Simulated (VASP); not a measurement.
# TbSe (Fm-3m) in VASP: a series of runs

One crystal, TbSe, is run at these levels: LDA; tasks: single point.

Program: VASP 6.6.1. These are calculated values, not measurements. Logs are shortened: lines on timing, memory, paths and dates and some standing lists are left out, and cuts for length are marked.

### 1 The crystal as given

Symmetry: Fm-3m, No. 225, cubic system. Conventional cell: a = 5.741 Å, b = 5.741 Å, c = 5.741 Å, α = 90.00°, β = 90.00°, γ = 90.00°. Tb (site symmetry m-3m) has 6 Se at 2.87 Å as nearest neighbours. Around Se (site symmetry m-3m) lie 6 Tb at 2.87 Å.

### 2 Single point, LDA, collinear spin, ferromagnetic start

The input, INCAR:

```
PREC     = Accurate       # precision mode
ENCUT    = 650            # plane-wave cutoff, eV
EDIFF    = 1E-6           # SCF threshold, eV
ISMEAR   = 0              # smearing method
SIGMA    = 0.05           # smearing width, eV
LREAL    = F              # projectors in reciprocal space
LASPH    = T              # aspherical terms in the spheres
NELM     = 100            # most SCF steps
ALGO     = Normal         # electronic algorithm
ISIF     = 2              # what is computed and relaxed
LWAVE    = F              # write WAVECAR
LCHARG   = F              # write CHGCAR
ISPIN    = 2              # spin polarisation
MAGMOM   = 6 0            # initial moments
LORBIT   = 11             # projections on sites
LMAXMIX  = 6              # l up to which the mixer works
GGA      = CA             # functional
ADDGRID  = F
```

The input, KPOINTS:

```
Automatic mesh
0
Gamma
  4 4 4
```

The input, POSCAR:

```
TbSe
1.0
    0.0000000000      2.8705000000      2.8705000000
    2.8705000000      0.0000000000      2.8705000000
    2.8705000000      2.8705000000      0.0000000000
Tb Se
1 1
Direct
    0.0000000000      0.0000000000      0.0000000000
    0.5000000000      0.5000000000      0.5000000000
```

Potentials or basis: VASP PAW PBE potentials, release 64 (Tb, Se).

Command:

```bash
$ cat potpaw_PBE.64/Tb/POTCAR potpaw_PBE.64/Se/POTCAR > POTCAR
$ mpirun -np 1 vasp_std > vasp.out
```

OUTCAR:

```text
PREC = Accurate
   ENCUT = 650
   EDIFF = 1E-6
   ISMEAR = 0
   LREAL = F
   LASPH = T
   NELM = 100
   ISIF = 2
   ISPIN = 2
   LORBIT = 11
   GGA = CA

 Found      8 irreducible k-points:

 Following reciprocal coordinates:
            Coordinates               Weight
  0.000000  0.000000  0.000000      1.000000
  0.250000  0.000000  0.000000      8.000000
  0.500000  0.000000  0.000000      4.000000
  0.250000  0.250000  0.000000      6.000000
  0.500000  0.250000  0.000000     24.000000
 -0.250000  0.250000  0.000000     12.000000
   k-points           NKPTS =      8   k-points in BZ     NKDIM =      8   number of bands    NBANDS=     19
   number of dos      NEDOS =    301   number of ions     NIONS =      2
   total plane-waves  NPLWV =  46656
   dimension x,y,z NGX =    36 NGY =   36 NGZ =   36
   dimension x,y,z NGXF=    72 NGYF=   72 NGZF=   72
   ions per type =               1   1
   NGX,Y,Z   is equivalent  to a cutoff of  14.74, 14.74, 14.74 a.u.
   NGXF,Y,Z  is equivalent  to a cutoff of  29.49, 29.49, 29.49 a.u.
 SYSTEM =  unknown system
   PREC   = accura    normal or accurate (medium, high low for compatibility)
   ISTART =      0    job   : 0-new  1-cont  2-samecut
   ICHARG =      2    charge: 1-file 2-atom 10-const
   ISPIN  =      2    spin polarized calculation?
   LNONCOLLINEAR =      F non collinear calculations
   LSORBIT =      F    spin-orbit coupling
   LASPH  =      T    aspherical Exc in radial PAW
   ENCUT  =  650.0 eV  47.77 Ry    6.91 a.u.   8.44  8.44  8.44*2*pi/ulx,y,z
   NELM   =    100;   NELMIN=  2; NELMDL= -5     # of ELM steps
   EDIFF  = 0.1E-05   stopping-criterion for ELM
[... 8 lines left out ...]
   TEBEG  =    0.0;   TEEND  =   0.0 temperature during run
   PSTRESS=    0.0 pullay stress
   NELECT =      25.0000    total number of electrons
   NUPDOWN=      -1.0000    fix difference up-down
   EMIN   =  10.00;   EMAX   =-10.00  energy-range for DOS
   EFERMI =   0.00;   METHOD = LEGACY
   ISMEAR =     0;   SIGMA  =   0.05  broadening in eV -4-tet -1-fermi 0-gaus
   EFERMI_NEDOS =   21; number of points for ismear=-14 and -15
   IALGO  =     38    algorithm
   IMIX   =      4    mixing-type and parameters
     AMIX     =   0.40;   BMIX     =  1.00
     AMIX_MAG =   1.60;   BMIX_MAG =  1.00
  volume/ion in A,a.u.               =      23.65       159.61
  Fermi-wavevector in a.u.,A,eV,Ry     =   1.323591  2.501225 23.835969  1.751894
  Thomas-Fermi vector in A             =   2.453188
   LORBIT       =     11    0 simple, 1 ext, 2 COOP (PROOUT), +10 PAW based schemes
   GGA     = CA    functional components
   LHFCALC =     F    Hartree Fock is set to
   AEXX    =    0.0000 exact exchange contribution
   IVDW    =     0    specifies the selected vdW correction
   LEPSILON=     F    determine dielectric tensor
   LRPA    =     F    only Hartree local field effects (RPA)
 spin polarized calculation
 Gauss-broadening in eV      SIGMA  =   0.05
  energy-cutoff  :      650.00
  volume of cell :       47.30
 maximum number of plane-waves:      1812
 NGX is ok and might be reduce to    36
   NGX = 17   NGY = 17   NGZ = 17

 number of electron      24.9999999 magnetization       5.3205644

 Free energy of the ion-electron system (eV)
  ---------------------------------------------------
  ext. energy  EPLUGINS =         0.00000000
  ---------------------------------------------------
  free energy    TOTEN  =       -17.81775586 eV

  energy without entropy =      -17.79650804  energy(sigma->0) =      -17.80713195

 E-fermi :   5.1788     XC(G=0): -10.8420

 val. band max:        5.1664146682   @ k =  -0.2500   0.2500   0.0000
 cond. band min:       5.1819340667   @ k =   0.2500   0.0000   0.0000
 fundamental gap:      0.0155193985
 Fermi energy:         5.1788145083

 spin component 1

 k-point     1 :       0.0000    0.0000    0.0000
  band No.  band energies     occupation
      1     -40.7581      1.00000
      2     -17.5999      1.00000
      3     -17.5999      1.00000
      4     -17.5999      1.00000
      5      -9.7042      1.00000
      6       0.9347      1.00000
[... 11 lines left out ...]
     18       5.3581      0.00000
     19       6.2237      0.00000

 k-point     2 :       0.2500    0.0000    0.0000
  band No.  band energies     occupation
      1     -40.7512      1.00000
      2     -17.7899      1.00000
      3     -17.6111      1.00000
      4     -17.6111      1.00000
      5      -9.1479      1.00000
      6      -0.0848      1.00000
[... 80 lines left out ...]
 k-point     6 :      -0.2500    0.2500    0.0000
  band No.  band energies     occupation
      1     -40.7443      1.00000
      2     -17.8568      1.00000
      3     -17.7153      1.00000
      4     -17.6228      1.00000
      5      -8.7828      1.00000
      6      -0.7421      1.00000
[... 11 lines left out ...]
     18       7.5720      0.00000
     19       8.0620      0.00000

 [... further k-points ...]

 spin component 2

 k-point     1 :       0.0000    0.0000    0.0000
  band No.  band energies     occupation
      1     -38.5470      1.00000
      2     -16.0180      1.00000
      3     -16.0180      1.00000
      4     -16.0180      1.00000
      5      -9.7137      1.00000
      6       2.2170      1.00000
[... 11 lines left out ...]
     18       5.7784      0.00000
     19       6.1716      0.00000

 k-point     2 :       0.2500    0.0000    0.0000
  band No.  band energies     occupation
      1     -38.5380      1.00000
      2     -16.2807      1.00000
      3     -16.0312      1.00000
      4     -16.0312      1.00000
      5      -9.0911      1.00000
      6       0.0695      1.00000
[... 80 lines left out ...]
 k-point     6 :      -0.2500    0.2500    0.0000
  band No.  band energies     occupation
      1     -38.5290      1.00000
      2     -16.3689      1.00000
      3     -16.1652      1.00000
      4     -16.0452      1.00000
      5      -8.7103      1.00000
      6      -0.6936      1.00000
[... 11 lines left out ...]
     18       7.9988      0.00000
     19       8.4792      0.00000

 [... further k-points ...]
[... 5 lines left out ...]
  --------------------------------------------------------------------------------------
  -------------------------------------------------------------------------------------
  Total       -0.7397628     -0.7397628     -0.7397628      0.0000000      0.0000000     -0.0000000
  in kB      -25.0553466    -25.0553466    -25.0553466      0.0000000      0.0000000     -0.0000000
  external PRESSURE =     -25.0553466 kB  Pullay stress =       0.0000000 kB

 VOLUME and BASIS-vectors are now :
 -----------------------------------------------------------------------------
  energy-cutoff  :      650.00
  volume of cell :       47.30
      direct lattice vectors                 reciprocal lattice vectors
     0.000000000  2.870500000  2.870500000    -0.174185682  0.174185682  0.174185682
     2.870500000  0.000000000  2.870500000     0.174185682 -0.174185682  0.174185682
     2.870500000  2.870500000  0.000000000     0.174185682  0.174185682 -0.174185682

 POSITION                                       TOTAL-FORCE (eV/Angst)
 -----------------------------------------------------------------------------------
      0.00000      0.00000      0.00000         0.000000      0.000000      0.000000
      2.87050      2.87050      2.87050        -0.000000      0.000000     -0.000000
 -----------------------------------------------------------------------------------
    total drift:                               -0.000000      0.000000      0.000000

  FREE ENERGIE OF THE ION-ELECTRON SYSTEM (eV)
  ---------------------------------------------------
  free  energy   TOTEN  =       -17.8177558575 eV

  energy  without entropy=      -17.7965080428  energy(sigma->0) =      -17.80713195

 total charge

# of ion       s       p       d       f       tot
--------------------------------------------------
    1        2.019   5.624   0.471   8.268  16.382
    2        1.436   2.476   0.039   0.000   3.952
--------------------------------------------------
tot          3.455   8.100   0.510   8.268  20.334

 magnetization (x)

# of ion       s       p       d       f       tot
--------------------------------------------------
    1       -0.005  -0.046  -0.027   5.500   5.422
    2       -0.002  -0.015  -0.012   0.000  -0.028
--------------------------------------------------
tot         -0.007  -0.061  -0.039   5.500   5.393
```

OSZICAR:

```text
N       E                     dE             d eps       ncg     rms          rms(c)
DAV:   1     0.160008148612E+03    0.16001E+03   -0.11089E+04   752   0.739E+03
DAV:   2     0.160922354734E+02   -0.14392E+03   -0.13247E+03   716   0.443E+02
[... 20 lines left out ...]
DAV:  23    -0.178177442597E+02    0.17949E-04   -0.22235E-04  1080   0.501E-01    0.207E-01
DAV:  24    -0.178177668670E+02   -0.22607E-04   -0.54115E-05   944   0.229E-01    0.205E-01
DAV:  25    -0.178177657388E+02    0.11282E-05   -0.47890E-05   968   0.277E-01    0.101E-01
DAV:  26    -0.178177544049E+02    0.11334E-04   -0.55427E-05   954   0.270E-01    0.370E-02
DAV:  27    -0.178177566610E+02   -0.22561E-05   -0.93217E-06   878   0.956E-02    0.310E-02
DAV:  28    -0.178177558575E+02    0.80352E-06   -0.20010E-06   453   0.426E-02
   1 F= -.17817756E+02 E0= -.17807132E+02  d E =-.212478E-01  mag=     5.3212
```

stdout:

```text
POSCAR found type information on POSCAR TbSe
 POSCAR found :  2 types and       2 ions
 scaLAPACK will be used
 -----------------------------------------------------------------------------
|                                                                             |
|                                                                             |
|     You enforced a specific xc type in the INCAR file but a different       |
|     I HOPE YOU KNOW WHAT YOU ARE DOING!                                     |
|                                                                             |
 -----------------------------------------------------------------------------

 LDA part: xc-table for (Slater(with rela. corr.)+CA(PZ))
 , standard interpolation
 POSCAR, INCAR and KPOINTS ok, starting setup
 FFT: planning ... GRIDC
 FFT: planning ... GRID_SOFT
 FFT: planning ... GRID
 WAVECAR not read
 entering main loop
```

Run time: 22 s. Hardware: 1 thread of Intel Xeon 6975P-C (Granite Rapids), shared host; peak memory 0.2 GiB.

The run converged, but some of its settings lie outside the range that counts as converged, so its numbers aren't taken as properties of the crystal.

Results:

```
Free energy                                           : -17.8178 eV
Pressure                                              : -2.5 GPa
Band gap on the k mesh                                : none (metal or under the smearing width)
Net moment                                            : 5.32 μB per cell
Site moments                                          : Tb +5.42; Se -0.03 μB
Valence electrons inside the program's atomic spheres : Tb 16.38; Se 3.95
```

Caveat: the k mesh is coarse (spacing up to 0.47 Å⁻¹), so the values aren't converged; the magnetic or orbital state may not be the lowest; the PAW data sets were made with another functional, which shifts forces and pressure a little; spin-orbit coupling is left out, which moves the levels of the heavy elements; without U or exact exchange the f levels are misplaced, which can shift volumes.

### 3 Single point, LDA, collinear spin, ferromagnetic start

INCAR, as its differences from that of step 2:

```diff
@@ -1,3 +1,3 @@
 PREC     = Accurate       # precision mode
-ENCUT    = 650            # plane-wave cutoff, eV
+ENCUT    = 220            # plane-wave cutoff, eV
 EDIFF    = 1E-6           # SCF threshold, eV
```

The input, KPOINTS:

```
Automatic mesh
0
Gamma
  7 7 7
```

POSCAR is that of step 2.

Potentials or basis: VASP PAW PBE potentials, release 64 (Tb, Se).

Command:

```bash
$ cat potpaw_PBE.64/Tb/POTCAR potpaw_PBE.64/Se/POTCAR > POTCAR
$ mpirun -np 1 vasp_std > vasp.out
```

Run time: 10 s. Hardware: 1 thread of Intel Xeon 6975P-C (Granite Rapids), shared host; peak memory 0.13 GiB.

The run converged, but a check on its numbers failed (symmetry, net force, bounds or a known fault of this set-up), so they aren't taken as properties of the crystal.

Caveat: the cutoff lies under the usual one of these potentials, so the numbers hold a large basis-set error; the magnetic or orbital state may not be the lowest; the PAW data sets were made with another functional, which shifts forces and pressure a little; spin-orbit coupling is left out, which moves the levels of the heavy elements; without U or exact exchange the f levels are misplaced, which can shift volumes.

### 4 Single point, LDA, collinear spin, ferromagnetic start

INCAR, as its differences from that of step 3:

```diff
@@ -1,3 +1,3 @@
 PREC     = Accurate       # precision mode
-ENCUT    = 220            # plane-wave cutoff, eV
+ENCUT    = 460            # plane-wave cutoff, eV
 EDIFF    = 1E-6           # SCF threshold, eV
```

The input, KPOINTS:

```
Automatic mesh
0
Gamma
  5 5 5
```

POSCAR is that of step 3.

Command:

```bash
$ cat potpaw_PBE.64/Tb/POTCAR potpaw_PBE.64/Se/POTCAR > POTCAR
$ mpirun -np 1 vasp_std > vasp.out
```

It took 20 s on 1 thread of Intel Xeon 6975P-C (Granite Rapids), shared host; peak memory 0.17 GiB.

These settings aren't checked as converged: the numbers below hold their error.

Results:

* Free energy: -17.8300 eV
* Pressure: -3.0 GPa
* Band gap on the k mesh: none (metal or under the smearing width)
* Net moment: 5.61 μB per cell
* Site moments: Tb +5.55; Se -0.01 μB
* Valence electrons inside the program's atomic spheres: Tb 16.36; Se 3.95

Caveat: the k mesh is coarse (spacing up to 0.38 Å⁻¹), so the values aren't converged; the magnetic or orbital state may not be the lowest; the PAW data sets were made with another functional, which shifts forces and pressure a little; spin-orbit coupling is left out, which moves the levels of the heavy elements; without U or exact exchange the f levels are misplaced, which can shift volumes.

### 5 For comparison

An earlier run on the cell as given: functional PBE; potentials or basis VASP PAW PBE potentials, release 64 (Tb, Se); cutoff 520 eV; k mesh 8 × 8 × 8; occupations fermi-dirac, width 0.05 eV; collinear spin, ferromagnetic start; starting moments [6.0, 0.0] μB.

- Pressure: 4.5 GPa
- Band gap on the k mesh: none (metal or under the smearing width)
- Net moment: 5.60 μB per cell
- Site moments: Tb +5.52; Se -0.02 μB
- Valence electrons inside the program's atomic spheres: Tb 16.39; Se 3.97
